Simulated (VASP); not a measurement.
# TiCo under strain, part 3 of 7

Aim: follow the pressure of TiCo through compression, expansion and shear. All runs use PBEsol. Left out of this account: 1 further run (self-consistent run: a reference on another mesh). The start is a computed cell from the Materials Project.

VASP 6.6.1; PBEsol, spin-polarised from a ferromagnetic start; plane waves and PAW (Ti_sv, Co).

Still holding for the runs below: The magnetic state follows from one typed start and may not be the lowest.

So far, pressure (GPa): step 2 (bands, cell as listed) -8.56; step 3 (cell volume +4.0 %) -13.8.

## 4. Bands, volume times 1.08

The cell is expanded evenly, with fractional positions held.

INCAR

```
SYSTEM = TiCo
PREC = Accurate
ENCUT = 400
EDIFF = 1E-06
NELM = 100
ISMEAR = -1
SIGMA = 0.05
LREAL = .FALSE.
ALGO = Normal
GGA = PS
NBANDS = 25
ISPIN = 2
MAGMOM = 1 2
LASPH = .TRUE.
LMAXMIX = 4
LORBIT = 11
LWAVE = .FALSE.
LCHARG = .FALSE.
KPAR = 2
```

POSCAR

```
TiCo
1.0
    3.0637067802      0.0000000000      0.0000000000
    0.0000000000      3.0637067802      0.0000000000
    0.0000000000      0.0000000000      3.0637067802
Ti Co
1 1
Direct
    0.0000000000      0.0000000000      0.0000000000
    0.5000000000      0.5000000000      0.5000000000
```

KPOINTS

```
Automatic mesh
0
Gamma
13 13 13
0 0 0
```

KPOINTS_OPT

```
Line mode
16
Line-mode
Reciprocal
  0.00000000   0.00000000   0.00000000 GAMMA
  0.00000000   0.50000000   0.00000000 X

  0.00000000   0.50000000   0.00000000 X
  0.50000000   0.50000000   0.00000000 M

  0.50000000   0.50000000   0.00000000 M
  0.00000000   0.00000000   0.00000000 GAMMA

  0.00000000   0.00000000   0.00000000 GAMMA
  0.50000000   0.50000000   0.50000000 R

  0.50000000   0.50000000   0.50000000 R
  0.00000000   0.50000000   0.00000000 X

  0.50000000   0.50000000   0.00000000 M
  0.50000000   0.50000000   0.50000000 R
```

The projector-augmented-wave data sets are Ti_sv and Co (PBE family, release 64).

On the command line:

```
mpirun -np 2 vasp_std
```

The program printed:

```text
[... set-up lines as in an earlier step ...]
 entering main loop
       N       E                     dE             d eps       ncg     rms          rms(c)
DAV:   1     0.148125534489E+03    0.14813E+03   -0.80025E+03  8656   0.898E+02
DAV:   2    -0.992798133473E+01   -0.15805E+03   -0.14892E+03  8624   0.246E+02
DAV:   3    -0.188827314170E+02   -0.89548E+01   -0.88016E+01  9920   0.643E+01
DAV:   4    -0.191061840831E+02   -0.22345E+00   -0.22311E+00  9372   0.976E+00
DAV:   5    -0.191126325471E+02   -0.64485E-02   -0.64479E-02  9770   0.160E+00    0.153E+01
DAV:   6    -0.182231651095E+02    0.88947E+00   -0.10423E+01  9858   0.411E+01    0.130E+01
DAV:   7    -0.186858384688E+02   -0.46267E+00   -0.20835E+01 10243   0.329E+01    0.198E+01
DAV:   8    -0.167148346344E+02    0.19710E+01   -0.11711E+01 10459   0.209E+01    0.267E+00
DAV:   9    -0.166626274162E+02    0.52207E-01   -0.27758E-01 11428   0.356E+00    0.159E+00
DAV:  10    -0.166732033093E+02   -0.10576E-01   -0.26330E-02 10261   0.122E+00    0.147E+00
DAV:  11    -0.166882929982E+02   -0.15090E-01   -0.34943E-02 10052   0.148E+00    0.117E+00
DAV:  12    -0.166896557621E+02   -0.13628E-02   -0.14152E-01 10330   0.282E+00    0.954E-01
DAV:  13    -0.166981954442E+02   -0.85397E-02   -0.34359E-02 10593   0.160E+00    0.596E-01
DAV:  14    -0.166982070474E+02   -0.11603E-04   -0.73997E-03 10990   0.674E-01    0.145E-01
DAV:  15    -0.166983067395E+02   -0.99692E-04   -0.20219E-04 10042   0.748E-02    0.106E-01
DAV:  16    -0.166982475806E+02    0.59159E-04   -0.16954E-04 12510   0.729E-02    0.185E-02
DAV:  17    -0.166982471718E+02    0.40882E-06   -0.14357E-05 11158   0.209E-02    0.337E-03
DAV:  18    -0.166982473767E+02   -0.20488E-06   -0.54838E-07  4956   0.454E-03
   1 F= -.16698247E+02 E0= -.16691264E+02  d E =-.139667E-01  mag=     0.8747
 Start KPOINTS_OPT (optional k-point list driver)
k-point batch [1-84\96]
       N       E                     dE             ncg
DAV:   1    -0.230176676742E+02   -0.45258E+05     8672
DAV:   2    -0.129357845653E+05   -0.12913E+05     8716
DAV:   3    -0.137134034005E+05   -0.77762E+03     9936
DAV:   4    -0.137320860864E+05   -0.18683E+02     9587
DAV:   5    -0.137326239448E+05   -0.53786E+00     9688
DAV:   6    -0.137326471061E+05   -0.23161E-01    10997
DAV:   7    -0.137326480328E+05   -0.92676E-03    10023
DAV:   8    -0.137326480845E+05   -0.51628E-04     8441
DAV:   9    -0.137326480855E+05   -0.10657E-05     5945
DAV:  10    -0.137326480857E+05   -0.16324E-06     4787
k-point batch [85-96\96]
       N       E                     dE             ncg
DAV:   1     0.445122812733E+05   -0.10659E+05     1240
DAV:   2     0.426794007425E+05   -0.18329E+04     1288
DAV:   3     0.425835509810E+05   -0.95850E+02     1468
DAV:   4     0.425817035702E+05   -0.18474E+01     1480
DAV:   5     0.425816577456E+05   -0.45825E-01     1473
DAV:   6     0.425816555310E+05   -0.22147E-02     1693
DAV:   7     0.425816554589E+05   -0.72031E-04     1456
DAV:   8     0.425816554551E+05   -0.38706E-05     1195
DAV:   9     0.425816554550E+05   -0.78129E-07      927
```

Run time: 50 s. Hardware: 2 MPI ranks of Intel Xeon Platinum 8259CL at 2.50GHz (Skylake/Cascade Lake), shared host; peak memory 0.41 GiB; 98 s of CPU time.

OUTCAR, selected parts (step 4):

```text
  LATTYP: Found a simple cubic cell.
 ALAT       =     3.0637067802

The static configuration has the point symmetry O_h .

 Found     84 irreducible k-points:

   ENCUT  =  400.0 eV  29.40 Ry    5.42 a.u.   5.00  5.00  5.00*2*pi/ulx,y,z

   NELECT =      21.0000    total number of electrons

 E-fermi :   8.8008

 spin component 1
 k-point     1 :       0.0000    0.0000    0.0000
  band No.  band energies     occupation
    ...
      6       4.9954      1.00000
      7       4.9954      1.00000
      8       7.0392      1.00000
      9       7.0392      1.00000
     10       7.0392      1.00000
     11       9.2363      0.00016
     12       9.2363      0.00016
     13      11.2546      0.00000
     14      11.2546      0.00000
     15      11.2546      0.00000
    ...

 k-point     2 :       0.0769    0.0000    0.0000
  band No.  band energies     occupation
    ...
      6       5.0364      1.00000
      7       5.0393      1.00000
      8       7.0308      1.00000
      9       7.0308      1.00000
     10       7.0554      1.00000
     11       9.1934      0.00039
     12       9.2534      0.00012
     13      11.1140      0.00000
     14      11.1140      0.00000
     15      11.2349      0.00000
    ...

 k-point     3 :       0.1538    0.0000    0.0000
  band No.  band energies     occupation
    ...
      6       5.1557      1.00000
      7       5.1591      1.00000
      8       7.0084      1.00000
      9       7.0084      1.00000
     10       7.1012      1.00000
     11       9.0689      0.00467
     12       9.2838      0.00006
     13      10.7639      0.00000
     14      10.7639      0.00000
     15      11.1796      0.00000
    ...

 k-point     4 :       0.2308    0.0000    0.0000
  band No.  band energies     occupation
    ...
      6       5.3183      1.00000
      7       5.3400      1.00000
      8       6.9797      1.00000
      9       6.9797      1.00000
     10       7.1680      1.00000
     11       8.8763      0.18106
     12       9.2558      0.00011
     13      10.3380      0.00000
     14      10.3380      0.00000
     15      11.0993      0.00000
    ...

  Total       -3.2377046     -3.2377046     -3.2377046     -0.0000000     -0.0000000     -0.0000000
  in kB     -180.3874075   -180.3874075   -180.3874075     -0.0000000     -0.0000000     -0.0000000
  external PRESSURE =    -180.3874075 kB  Pullay stress =       0.0000000 kB

  energy-cutoff  :      400.00
  volume of cell :       28.76
      direct lattice vectors                 reciprocal lattice vectors
     3.063706780  0.000000000  0.000000000     0.326401993  0.000000000  0.000000000
     0.000000000  3.063706780  0.000000000     0.000000000  0.326401993  0.000000000
     0.000000000  0.000000000  3.063706780     0.000000000  0.000000000  0.326401993

 POSITION                                       TOTAL-FORCE (eV/Angst)
 -----------------------------------------------------------------------------------
      0.00000      0.00000      0.00000         0.000000      0.000000      0.000000
      1.53185      1.53185      1.53185         0.000000      0.000000      0.000000
 -----------------------------------------------------------------------------------
    total drift:                               -0.000000      0.000000      0.000000

  FREE ENERGIE OF THE ION-ELECTRON SYSTEM (eV)
  ---------------------------------------------------
  free  energy   TOTEN  =       -16.6982473767 eV

  energy  without entropy=      -16.6842806748  energy(sigma->0) =      -16.69126403

 total charge
# of ion       s       p       d       tot
------------------------------------------
    1        2.229   6.156   1.797  10.183
    2        0.497   0.414   7.254   8.165
--------------------------------------------------
tot          2.726   6.570   9.051  18.348

 magnetization (x)
# of ion       s       p       d       tot
------------------------------------------
    1       -0.003  -0.013  -0.062  -0.078
    2        0.027  -0.005   0.994   1.016
--------------------------------------------------
tot          0.024  -0.018   0.932   0.938

[... 4 parts as in an earlier step ...]

[... 10 further parts left out ...]
```

This step gave:

```
free energy (TOTEN)                               : -16.70 eV
energy at zero smearing                           : -16.69 eV
Fermi energy                                      : 8.801 eV
pressure                                          : -18.04 GPa
moment of the cell, from the last line of the log : 0.8747 μB
```

Spin moment in the PAW sphere by atom:

| atom | spin moment in the PAW sphere (μB) |
| --- | --- |
| Ti1 | -0.08 |
| Co2 | 1.02 |

Spin up. The electronic bands at the labelled points (eV, zero at the Fermi level; # counts the bands kept):

| point | #4 | #5 | #6 | #7 | #8 | #9 | #10 | #11 |
| --- | --- | --- | --- | --- | --- | --- | --- | --- |
| Γ | -1.76 | -1.76 | -1.76 | 0.44 | 0.44 | 2.45 | 2.45 | 2.45 |
| 0.47 of the way | -1.82 | -1.82 | -1.63 | 0.07 | 0.45 | 1.52 | 1.52 | 2.30 |
| X | -1.88 | -1.88 | -1.45 | -0.70 | -0.55 | 0.66 | 0.66 | 2.08 |
| 0.47 of the way | -2.17 | -2.03 | -1.44 | -0.92 | 0.32 | 0.99 | 1.47 | 2.16 |
| M | -2.51 | -1.47 | -0.79 | 0.54 | 0.54 | 1.01 | 2.23 | 2.23 |
| 0.47 of the way | -2.17 | -2.04 | -1.77 | 0.15 | 0.53 | 0.67 | 1.39 | 2.29 |
| Γ | -1.76 | -1.76 | -1.76 | 0.44 | 0.44 | 2.45 | 2.45 | 2.45 |
| 0.47 of the way | -2.25 | -2.25 | -2.18 | 0.43 | 0.43 | 1.43 | 1.43 | 1.48 |
| R | -1.85 | -1.85 | -1.85 | -1.45 | -1.45 | 2.93 | 2.93 | 6.27 |
| 0.47 of the way | -2.51 | -2.32 | -1.33 | -1.03 | -0.05 | 1.30 | 2.20 | 3.64 |
| X | -1.88 | -1.88 | -1.45 | -0.70 | -0.55 | 0.66 | 0.66 | 2.08 |
| jump to M | -2.51 | -1.47 | -0.79 | 0.54 | 0.54 | 1.01 | 2.23 | 2.23 |
| 0.47 of the way | -2.59 | -1.46 | -0.88 | -0.88 | -0.84 | 1.63 | 2.89 | 4.41 |
| R | -1.85 | -1.85 | -1.85 | -1.45 | -1.45 | 2.93 | 2.93 | 6.27 |

Of the projections kept (Ti, Co), the largest for each band there; the rest of the weight can lie on other orbitals:

| point | #4 | #5 | #6 | #7 | #8 | #9 | #10 | #11 |
| --- | --- | --- | --- | --- | --- | --- | --- | --- |
| Γ | Co 0.92 | Co 0.92 | Co 0.92 | Ti 0.66 | Ti 0.66 | Ti 0.89 | Ti 0.89 | Ti 0.89 |
| X | Co 0.99 | Co 0.99 | Co 1.00 | Co 0.96 | Ti 1.00 | Ti 0.94 | Ti 0.94 | Ti 1.00 |
| M | Co 0.83 | Co 1.00 | Co 0.76 | Co 0.60 | Co 0.60 | Ti 0.68 | Ti 0.76 | Ti 0.76 |
| Γ | Co 0.92 | Co 0.92 | Co 0.92 | Ti 0.66 | Ti 0.66 | Ti 0.89 | Ti 0.89 | Ti 0.89 |
| R | Ti 0.78 | Ti 0.78 | Ti 0.78 | Co 1.00 | Co 1.00 | Ti 1.00 | Ti 1.00 | Co 1.00 |
| X | Co 0.99 | Co 0.99 | Co 1.00 | Co 0.96 | Ti 1.00 | Ti 0.94 | Ti 0.94 | Ti 1.00 |

Spin down. The electronic bands at the labelled points (eV, zero at the Fermi level; # counts the bands kept):

| point | #3 | #4 | #5 | #6 | #7 | #8 | #9 | #10 |
| --- | --- | --- | --- | --- | --- | --- | --- | --- |
| Γ | -3.13 | -1.12 | -1.12 | -1.12 | 0.95 | 0.95 | 2.52 | 2.52 |
| 0.47 of the way | -2.67 | -1.17 | -1.17 | -0.95 | 0.44 | 1.06 | 1.54 | 1.54 |
| X | -1.62 | -1.18 | -1.18 | -0.71 | -0.69 | 0.52 | 0.62 | 0.62 |
| 0.47 of the way | -1.58 | -1.51 | -1.47 | -1.20 | 0.22 | 0.39 | 1.26 | 1.60 |
| M | -2.00 | -2.00 | 0.03 | 0.27 | 0.51 | 0.51 | 1.18 | 2.41 |
| 0.47 of the way | -2.02 | -1.61 | -1.34 | -1.10 | 0.60 | 0.69 | 1.01 | 1.39 |
| Γ | -3.13 | -1.12 | -1.12 | -1.12 | 0.95 | 0.95 | 2.52 | 2.52 |
| 0.47 of the way | -2.14 | -1.67 | -1.67 | -1.65 | 0.90 | 0.90 | 1.51 | 1.51 |
| R | -2.06 | -1.88 | -1.88 | -1.88 | 0.05 | 0.05 | 2.83 | 2.83 |
| 0.47 of the way | -1.99 | -1.92 | -1.72 | -1.31 | 0.22 | 0.54 | 1.32 | 2.26 |
| X | -1.62 | -1.18 | -1.18 | -0.71 | -0.69 | 0.52 | 0.62 | 0.62 |
| jump to M | -2.00 | -2.00 | 0.03 | 0.27 | 0.51 | 0.51 | 1.18 | 2.41 |
| 0.47 of the way | -2.10 | -2.10 | -0.83 | -0.83 | 0.04 | 0.27 | 1.70 | 2.79 |
| R | -2.06 | -1.88 | -1.88 | -1.88 | 0.05 | 0.05 | 2.83 | 2.83 |

Of the projections kept (Ti, Co), the largest for each band there; the rest of the weight can lie on other orbitals:

| point | #3 | #4 | #5 | #6 | #7 | #8 | #9 | #10 |
| --- | --- | --- | --- | --- | --- | --- | --- | --- |
| Γ | Co 0.63 | Co 0.88 | Co 0.88 | Co 0.88 | Ti 0.52 | Ti 0.52 | Ti 0.85 | Ti 0.85 |
| X | Co 1.00 | Co 0.99 | Co 0.99 | Co 1.00 | Ti 1.00 | Co 0.98 | Ti 0.94 | Ti 0.94 |
| M | Co 0.77 | Co 0.77 | Co 1.00 | Co 0.83 | Co 0.59 | Co 0.59 | Ti 0.63 | Ti 0.70 |
| Γ | Co 0.63 | Co 0.88 | Co 0.88 | Co 0.88 | Ti 0.52 | Ti 0.52 | Ti 0.85 | Ti 0.85 |
| R | Co 0.94 | Ti 0.78 | Ti 0.78 | Ti 0.78 | Co 1.00 | Co 1.00 | Ti 1.00 | Ti 1.00 |
| X | Co 1.00 | Co 0.99 | Co 0.99 | Co 1.00 | Ti 1.00 | Co 0.98 | Ti 0.94 | Ti 0.94 |

 The pressure is -18.04 GPa.

Between step 2 and this run (cell volume +8.0 %) the value for the pressure moves from -8.56 GPa to -18.0 GPa.

(Continued in part 4 of 7.)

[Lines on the potential files, build, host, timing and source positions are cut from VASP's logs without a mark.]

[Logs are printed without paths, hosts, clocks, repeated set-up lines and the standing remarks that a program may print on its own settings, such as how far it seeks lower states.]

[Hosts, paths, dates, database ids (printed as entryN), source tags and the programs' standing remarks are cut or masked in the printed files.]

[A measured line is paired with the nearest computed mode of its activity, which favours agreement.]

[In band tables of VASP the shares of atoms and orbitals are scaled to a sum of 1 inside the atoms' spheres.]
